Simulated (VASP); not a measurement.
# BeNi (Pm-3m) in VASP: a series of runs

The runs below take BeNi through single point, with PBEsol.

All numbers are computed with VASP 6.6.1; they aren't measurements. Logs are shortened: lines on timing, memory, paths and dates and some standing lists are left out, and cuts for length are marked.

## Step 1: The cell of the first run

The structure is cubic, space group Pm-3m (No. 221). The conventional cell has a = 2.543 Å, b = 2.543 Å, c = 2.543 Å, α = 90.00°, β = 90.00°, γ = 90.00°. Be (site symmetry m-3m) has 8 Ni at 2.20 Å and 6 Be at 2.54 Å within 2.9 Å. Ni (site symmetry m-3m) has 8 Be at 2.20 Å and 6 Ni at 2.54 Å within 2.9 Å.

## Step 2: Single point, PBEsol, collinear spin, ferromagnetic start

INCAR reads:

```
SYSTEM = BeNi
ALGO = Normal
EDIFF = 1E-6
ENCUT = 520
GGA = PS
ISIF = 2
ISMEAR = -1
ISPIN = 2
LASPH = .True.
LCHARG = .True.
LELF = .True.
LMAXMIX = 4
LORBIT = 11
LREAL = .False.
LVHAR = .True.
LWAVE = .False.
MAGMOM = 0 1
NBANDS = 17
NELM = 150
PREC = Accurate
SIGMA = 0.1
```

KPOINTS reads:

```
k-points
0
Gamma
  11 11 11
  0 0 0
```

POSCAR reads:

```
BeNi
1.0
    2.5431440700      0.0000000000      0.0000000000
    0.0000000000      2.5431440700      0.0000000000
    0.0000000000      0.0000000000      2.5431440700
Be Ni
1 1
Direct
    0.0000000000      0.0000000000      0.0000000000
    0.5000000000      0.5000000000      0.5000000000
```

Potentials or basis: VASP PAW PBE potentials, release 64 (Be, Ni).

Command:

```
cat potpaw_PBE.64/Be/POTCAR potpaw_PBE.64/Ni/POTCAR > POTCAR
mpirun -np 1 vasp_std > vasp.out
```

OUTCAR:

```text
SYSTEM = BeNi
   EDIFF = 1E-6
   ENCUT = 520
   GGA = PS
   ISIF = 2
   ISMEAR = -1
   ISPIN = 2
   LASPH = .True.
   LORBIT = 11
   LREAL = .False.
   NELM = 150
   PREC = Accurate

 ion  position               nearest neighbor table
   1  0.000  0.000  0.000-   2 2.20   2 2.20   2 2.20   2 2.20   2 2.20   2 2.20   2 2.20   2 2.20

   2  0.500  0.500  0.500-   1 2.20   1 2.20   1 2.20   1 2.20   1 2.20   1 2.20   1 2.20   1 2.20

  LATTYP: Found a simple cubic cell.
 ALAT       =     2.5431440700

  Lattice vectors:

 A1 = (   2.5431440700,   0.0000000000,   0.0000000000)
 A2 = (   0.0000000000,   2.5431440700,   0.0000000000)
 A3 = (   0.0000000000,   0.0000000000,   2.5431440700)

Analysis of symmetry for initial positions (statically):
=====================================================================
 Subroutine PRICEL returns:
 Original cell was already a primitive cell.

 Routine SETGRP: Setting up the symmetry group for a
 simple cubic supercell.

 Subroutine GETGRP returns: Found 48 space group operations
 (whereof 48 operations were pure point group operations)
 out of a pool of 48 trial point group operations.

The static configuration has the point symmetry O_h .

Analysis of symmetry for dynamics (positions and initial velocities):
=====================================================================
 Subroutine PRICEL returns:
 Original cell was already a primitive cell.

 Routine SETGRP: Setting up the symmetry group for a
 simple cubic supercell.

 Subroutine GETGRP returns: Found 48 space group operations
 (whereof 48 operations were pure point group operations)
 out of a pool of 48 trial point group operations.

The dynamic configuration has the point symmetry O_h .

Analysis of structural, dynamic, and magnetic symmetry:
=====================================================================
 Subroutine PRICEL returns:
 Original cell was already a primitive cell.

 Routine SETGRP: Setting up the symmetry group for a
 simple cubic supercell.

 Subroutine GETGRP returns: Found 48 space group operations
 (whereof 48 operations were pure point group operations)
 out of a pool of 48 trial point group operations.

The overall configuration has the point symmetry O_h .

 Subroutine INISYM returns: Found 48 space group operations
 (whereof 48 operations are pure point group operations),
 and found     1 'primitive' translations

----------------------------------------------------------------------------------------

                                     Primitive cell

  volume of cell :      16.4480

  direct lattice vectors                    reciprocal lattice vectors
     2.543144070  0.000000000  0.000000000     0.393214058  0.000000000  0.000000000
     0.000000000  2.543144070  0.000000000     0.000000000  0.393214058  0.000000000
     0.000000000  0.000000000  2.543144070     0.000000000  0.000000000  0.393214058

  length of vectors
     2.543144070  2.543144070  2.543144070     0.393214058  0.393214058  0.393214058

  position of ions in fractional coordinates (direct lattice)
     0.000000000  0.000000000  0.000000000
     0.500000000  0.500000000  0.500000000

  ion indices of the primitive-cell ions
   primitive index   ion index
                 1           1
                 2           2

----------------------------------------------------------------------------------------

 KPOINTS: k-points

Automatic generation of k-mesh.
 Grid dimensions read from file:
 generate k-points for:   11   11   11

 Generating k-lattice:

  Cartesian coordinates                     Fractional coordinates (reciprocal lattice)
     0.035746733  0.000000000  0.000000000     0.090909091  0.000000000  0.000000000
     0.000000000  0.035746733  0.000000000     0.000000000  0.090909091  0.000000000
     0.000000000  0.000000000  0.035746733     0.000000000  0.000000000  0.090909091

  Length of vectors
     0.035746733  0.035746733  0.035746733

  Shift w.r.t. Gamma in fractional coordinates (k-lattice)
     0.000000000  0.000000000  0.000000000

 Subroutine IBZKPT returns following result:
 ===========================================

 Found     56 irreducible k-points:

 Following reciprocal coordinates:
            Coordinates               Weight
  0.000000  0.000000  0.000000      1.000000
  0.090909  0.000000  0.000000      6.000000
  0.181818  0.000000  0.000000      6.000000
  0.272727  0.000000  0.000000      6.000000
  0.363636  0.000000  0.000000      6.000000
  0.454545  0.000000  0.000000      6.000000
[... 16 lines left out ...]
  0.181818  0.090909  0.090909     24.000000
  0.272727  0.090909  0.090909     24.000000
 [... further k-points ...]
   k-points           NKPTS =     56   k-points in BZ     NKDIM =     56   number of bands    NBANDS=     17
   number of dos      NEDOS =    301   number of ions     NIONS =      2
   total plane-waves  NPLWV =   8000
   dimension x,y,z NGX =    20 NGY =   20 NGZ =   20
   dimension x,y,z NGXF=    40 NGYF=   40 NGZF=   40
   ions per type =               1   1
   NGX,Y,Z   is equivalent  to a cutoff of  13.07, 13.07, 13.07 a.u.
   NGXF,Y,Z  is equivalent  to a cutoff of  26.15, 26.15, 26.15 a.u.
 SYSTEM =  BeNi
   PREC   = accura    normal or accurate (medium, high low for compatibility)
   ISTART =      0    job   : 0-new  1-cont  2-samecut
   ICHARG =      2    charge: 1-file 2-atom 10-const
   ISPIN  =      2    spin polarized calculation?
   LNONCOLLINEAR =      F non collinear calculations
   LSORBIT =      F    spin-orbit coupling
   LASPH  =      T    aspherical Exc in radial PAW
   ENCUT  =  520.0 eV  38.22 Ry    6.18 a.u.   4.73  4.73  4.73*2*pi/ulx,y,z
   NELM   =    150;   NELMIN=  2; NELMDL= -5     # of ELM steps
   EDIFF  = 0.1E-05   stopping-criterion for ELM
   LREAL  =      F    real-space projection
   EDIFFG = 0.1E-04   stopping-criterion for IOM
   NSW    =      0    number of steps for IOM
   IBRION =     -1    ionic relax: 0-MD 1-quasi-New 2-CG
   NFREE  =      0    steps in history (QN), initial steepest desc. (CG)
   ISIF   =      2    stress and relaxation
   ISYM   =      2    0-nonsym 1-usesym 2-fastsym
   POTIM  = 0.5000    time-step for ionic-motion
   TEBEG  =    0.0;   TEEND  =   0.0 temperature during run
   PSTRESS=    0.0 pullay stress
   NELECT =      12.0000    total number of electrons
   NUPDOWN=      -1.0000    fix difference up-down
   EMIN   =  10.00;   EMAX   =-10.00  energy-range for DOS
   EFERMI =   0.00;   METHOD = LEGACY
   ISMEAR =    -1;   SIGMA  =   0.10  broadening in eV -4-tet -1-fermi 0-gaus
   EFERMI_NEDOS =   21; number of points for ismear=-14 and -15
   IALGO  =     38    algorithm
   IMIX   =      4    mixing-type and parameters
     AMIX     =   0.40;   BMIX     =  1.00
     AMIX_MAG =   1.60;   BMIX_MAG =  1.00
  volume/ion in A,a.u.               =       8.22        55.50
  Fermi-wavevector in a.u.,A,eV,Ry     =   1.473774  2.785029 29.551995  2.172010
  Thomas-Fermi vector in A             =   2.588626
   LORBIT       =     11    0 simple, 1 ext, 2 COOP (PROOUT), +10 PAW based schemes
   GGA     = PS    functional components
   LHFCALC =     F    Hartree Fock is set to
   AEXX    =    0.0000 exact exchange contribution
   IVDW    =     0    specifies the selected vdW correction
   LEPSILON=     F    determine dielectric tensor
   LRPA    =     F    only Hartree local field effects (RPA)
 spin polarized calculation
  energy-cutoff  :      520.00
  volume of cell :       16.45
 maximum number of plane-waves:       461
 NGX is ok and might be reduce to    20
   NGX =  9   NGY =  9   NGZ =  9

 number of electron      12.0000002 magnetization      -0.0021090

 number of electron      12.0000001 magnetization       0.0003095

 Free energy of the ion-electron system (eV)
  ---------------------------------------------------
  ext. energy  EPLUGINS =         0.00000000
  ---------------------------------------------------
  free energy    TOTEN  =       -11.10369165 eV

  energy without entropy =      -11.07513482  energy(sigma->0) =      -11.08941323

 E-fermi :   9.8331     XC(G=0): -12.8940

 val. band max:        9.8275012224   @ k =   0.4545   0.3636   0.0909
 cond. band min:       9.8585168099   @ k =   0.4545   0.2727   0.0000
 fundamental gap:      0.0310155875
 Fermi energy:         9.8330650479

 spin component 1

 k-point     1 :       0.0000    0.0000    0.0000
  band No.  band energies     occupation
      1      -0.9910      1.00000
      2       5.9027      1.00000
      3       5.9027      1.00000
      4       8.4140      1.00000
      5       8.4140      1.00000
      6       8.4140      1.00000
[... 9 lines left out ...]
     16      41.7188      0.00000
     17      41.7188      0.00000
[... 441 lines left out ...]
 k-point    24 :       0.2727    0.0909    0.0909
  band No.  band energies     occupation
      1       0.8333      1.00000
      2       5.9571      1.00000
      3       6.2335      1.00000
      4       7.6032      1.00000
      5       7.6759      1.00000
      6       8.3002      1.00000
[... 9 lines left out ...]
     16      37.4638      0.00000
     17      41.4143      0.00000

 [... further k-points ...]

 spin component 2

 k-point     1 :       0.0000    0.0000    0.0000
  band No.  band energies     occupation
      1      -0.9911      1.00000
      2       5.9029      1.00000
      3       5.9029      1.00000
      4       8.4141      1.00000
      5       8.4141      1.00000
      6       8.4141      1.00000
[... 9 lines left out ...]
     16      41.7187      0.00000
     17      41.7187      0.00000
[... 441 lines left out ...]
 k-point    24 :       0.2727    0.0909    0.0909
  band No.  band energies     occupation
      1       0.8332      1.00000
      2       5.9573      1.00000
      3       6.2338      1.00000
      4       7.6034      1.00000
      5       7.6760      1.00000
      6       8.3003      1.00000
[... 9 lines left out ...]
     16      37.4638      0.00000
     17      41.4143      0.00000

 [... further k-points ...]

------------------------ aborting loop because EDIFF is reached ----------------------------------------

  FORCE on cell =-STRESS in cart. coord.  units (eV):
  Direction    XX          YY          ZZ          XY          YZ          ZX
  --------------------------------------------------------------------------------------
  -------------------------------------------------------------------------------------
  Total        1.0865859      1.0865859      1.0865859      0.0000000     -0.0000000      0.0000000
  in kB      105.8429110    105.8429110    105.8429110      0.0000000     -0.0000000      0.0000000
  external PRESSURE =     105.8429110 kB  Pullay stress =       0.0000000 kB

 VOLUME and BASIS-vectors are now :
 -----------------------------------------------------------------------------
  energy-cutoff  :      520.00
  volume of cell :       16.45
      direct lattice vectors                 reciprocal lattice vectors
     2.543144070  0.000000000  0.000000000     0.393214058  0.000000000  0.000000000
     0.000000000  2.543144070  0.000000000     0.000000000  0.393214058  0.000000000
     0.000000000  0.000000000  2.543144070     0.000000000  0.000000000  0.393214058

 POSITION                                       TOTAL-FORCE (eV/Angst)
 -----------------------------------------------------------------------------------
      0.00000      0.00000      0.00000         0.000000      0.000000      0.000000
      1.27157      1.27157      1.27157         0.000000      0.000000      0.000000
 -----------------------------------------------------------------------------------
    total drift:                               -0.000000      0.000000     -0.000000

  FREE ENERGIE OF THE ION-ELECTRON SYSTEM (eV)
  ---------------------------------------------------
  free  energy   TOTEN  =       -11.1036916506 eV

  energy  without entropy=      -11.0751348159  energy(sigma->0) =      -11.08941323

 total charge

# of ion       s       p       d       tot
------------------------------------------
    1        0.460   0.762   0.000   1.222
    2        0.545   0.677   8.456   9.678
--------------------------------------------------
tot          1.005   1.440   8.456  10.901

 magnetization (x)

# of ion       s       p       d       tot
------------------------------------------
    1       -0.000  -0.000   0.000  -0.000
    2        0.000  -0.000   0.000   0.000
--------------------------------------------------
tot         -0.000  -0.000   0.000   0.000
```

It took 26 s on 1 thread of Intel Xeon Platinum 8488C (Sapphire Rapids), shared host; peak memory 0.14 GiB.

Results:

```yaml
Free_energy: -11.1037 eV
Pressure: 10.6 GPa
Band_gap_on_the_k_mesh: zero (filled and empty bands overlap)
Net_moment: 0.00 μB per cell
Valence_electrons_inside_the_program's_atomic_spheres: Be 1.22; Ni 9.68
```

Caveat: the cell stands under pressure; the PAW data sets were made with another functional, which shifts forces and pressure a little.

## Step 3: Single point, PBEsol, collinear spin, ferromagnetic start

This run uses another cell than the first one, of 8.48 Å³/atom.

INCAR reads:

```
ALGO = Normal
EDIFF = 1E-6
ENCUT = 520
GGA = PS
ISIF = 2
ISMEAR = -1
ISPIN = 2
LASPH = True
LCHARG = False
LMAXMIX = 4
LORBIT = 11
LREAL = False
LWAVE = False
MAGMOM = 0 1
NBANDS = 17
NELM = 150
PREC = Accurate
SIGMA = 0.1
```

KPOINTS reads:

```
k-points
0
Gamma
  11 11 11
```

POSCAR reads:

```
BeNi
1.0
    2.5696370607      0.0000000000      0.0000000000
    0.0000000000      2.5696370607      0.0000000000
    0.0000000000      0.0000000000      2.5696370607
Be Ni
1 1
Direct
    0.0000000000      0.0000000000      0.0000000000
    0.5000000000      0.5000000000      0.5000000000
```

Potentials or basis: VASP PAW PBE potentials, release 64 (Be, Ni).

Command:

```
cat potpaw_PBE.64/Be/POTCAR potpaw_PBE.64/Ni/POTCAR > POTCAR
mpirun -np 1 vasp_std > vasp.out
```

Run time: 26 s. Hardware: 1 thread of Intel Xeon Platinum 8488C (Sapphire Rapids), shared host; peak memory 0.14 GiB.

The run converged. Its results:

| Quantity | Value |
| --- | --- |
| Free energy | -11.1264 eV |
| Pressure | 3.7 GPa |
| Band gap on the k mesh | zero (filled and empty bands overlap) |
| Net moment | 0.00 μB per cell |
| Valence electrons inside the program's atomic spheres | Be 1.18; Ni 9.62 |

Levels at points of the mesh, in eV from the Fermi level:
Spin up:
```csv
k point,band 4,band 5,band 6,band 7,band 8,band 9
"(0.00, 0.00, 0.00)",-1.36,-1.36,-1.36,7.08,7.08,7.08
```
Spin down:
| k point | band 3 | band 4 | band 5 | band 6 | band 7 | band 8 | band 9 | band 10 |
| --- | --- | --- | --- | --- | --- | --- | --- | --- |
| (0.00, 0.00, 0.00) | -3.76 | -1.36 | -1.36 | -1.36 | 7.08 | 7.08 | 7.08 | 14.52 |

Caveat: the cell stands under pressure; the PAW data sets were made with another functional, which shifts forces and pressure a little.
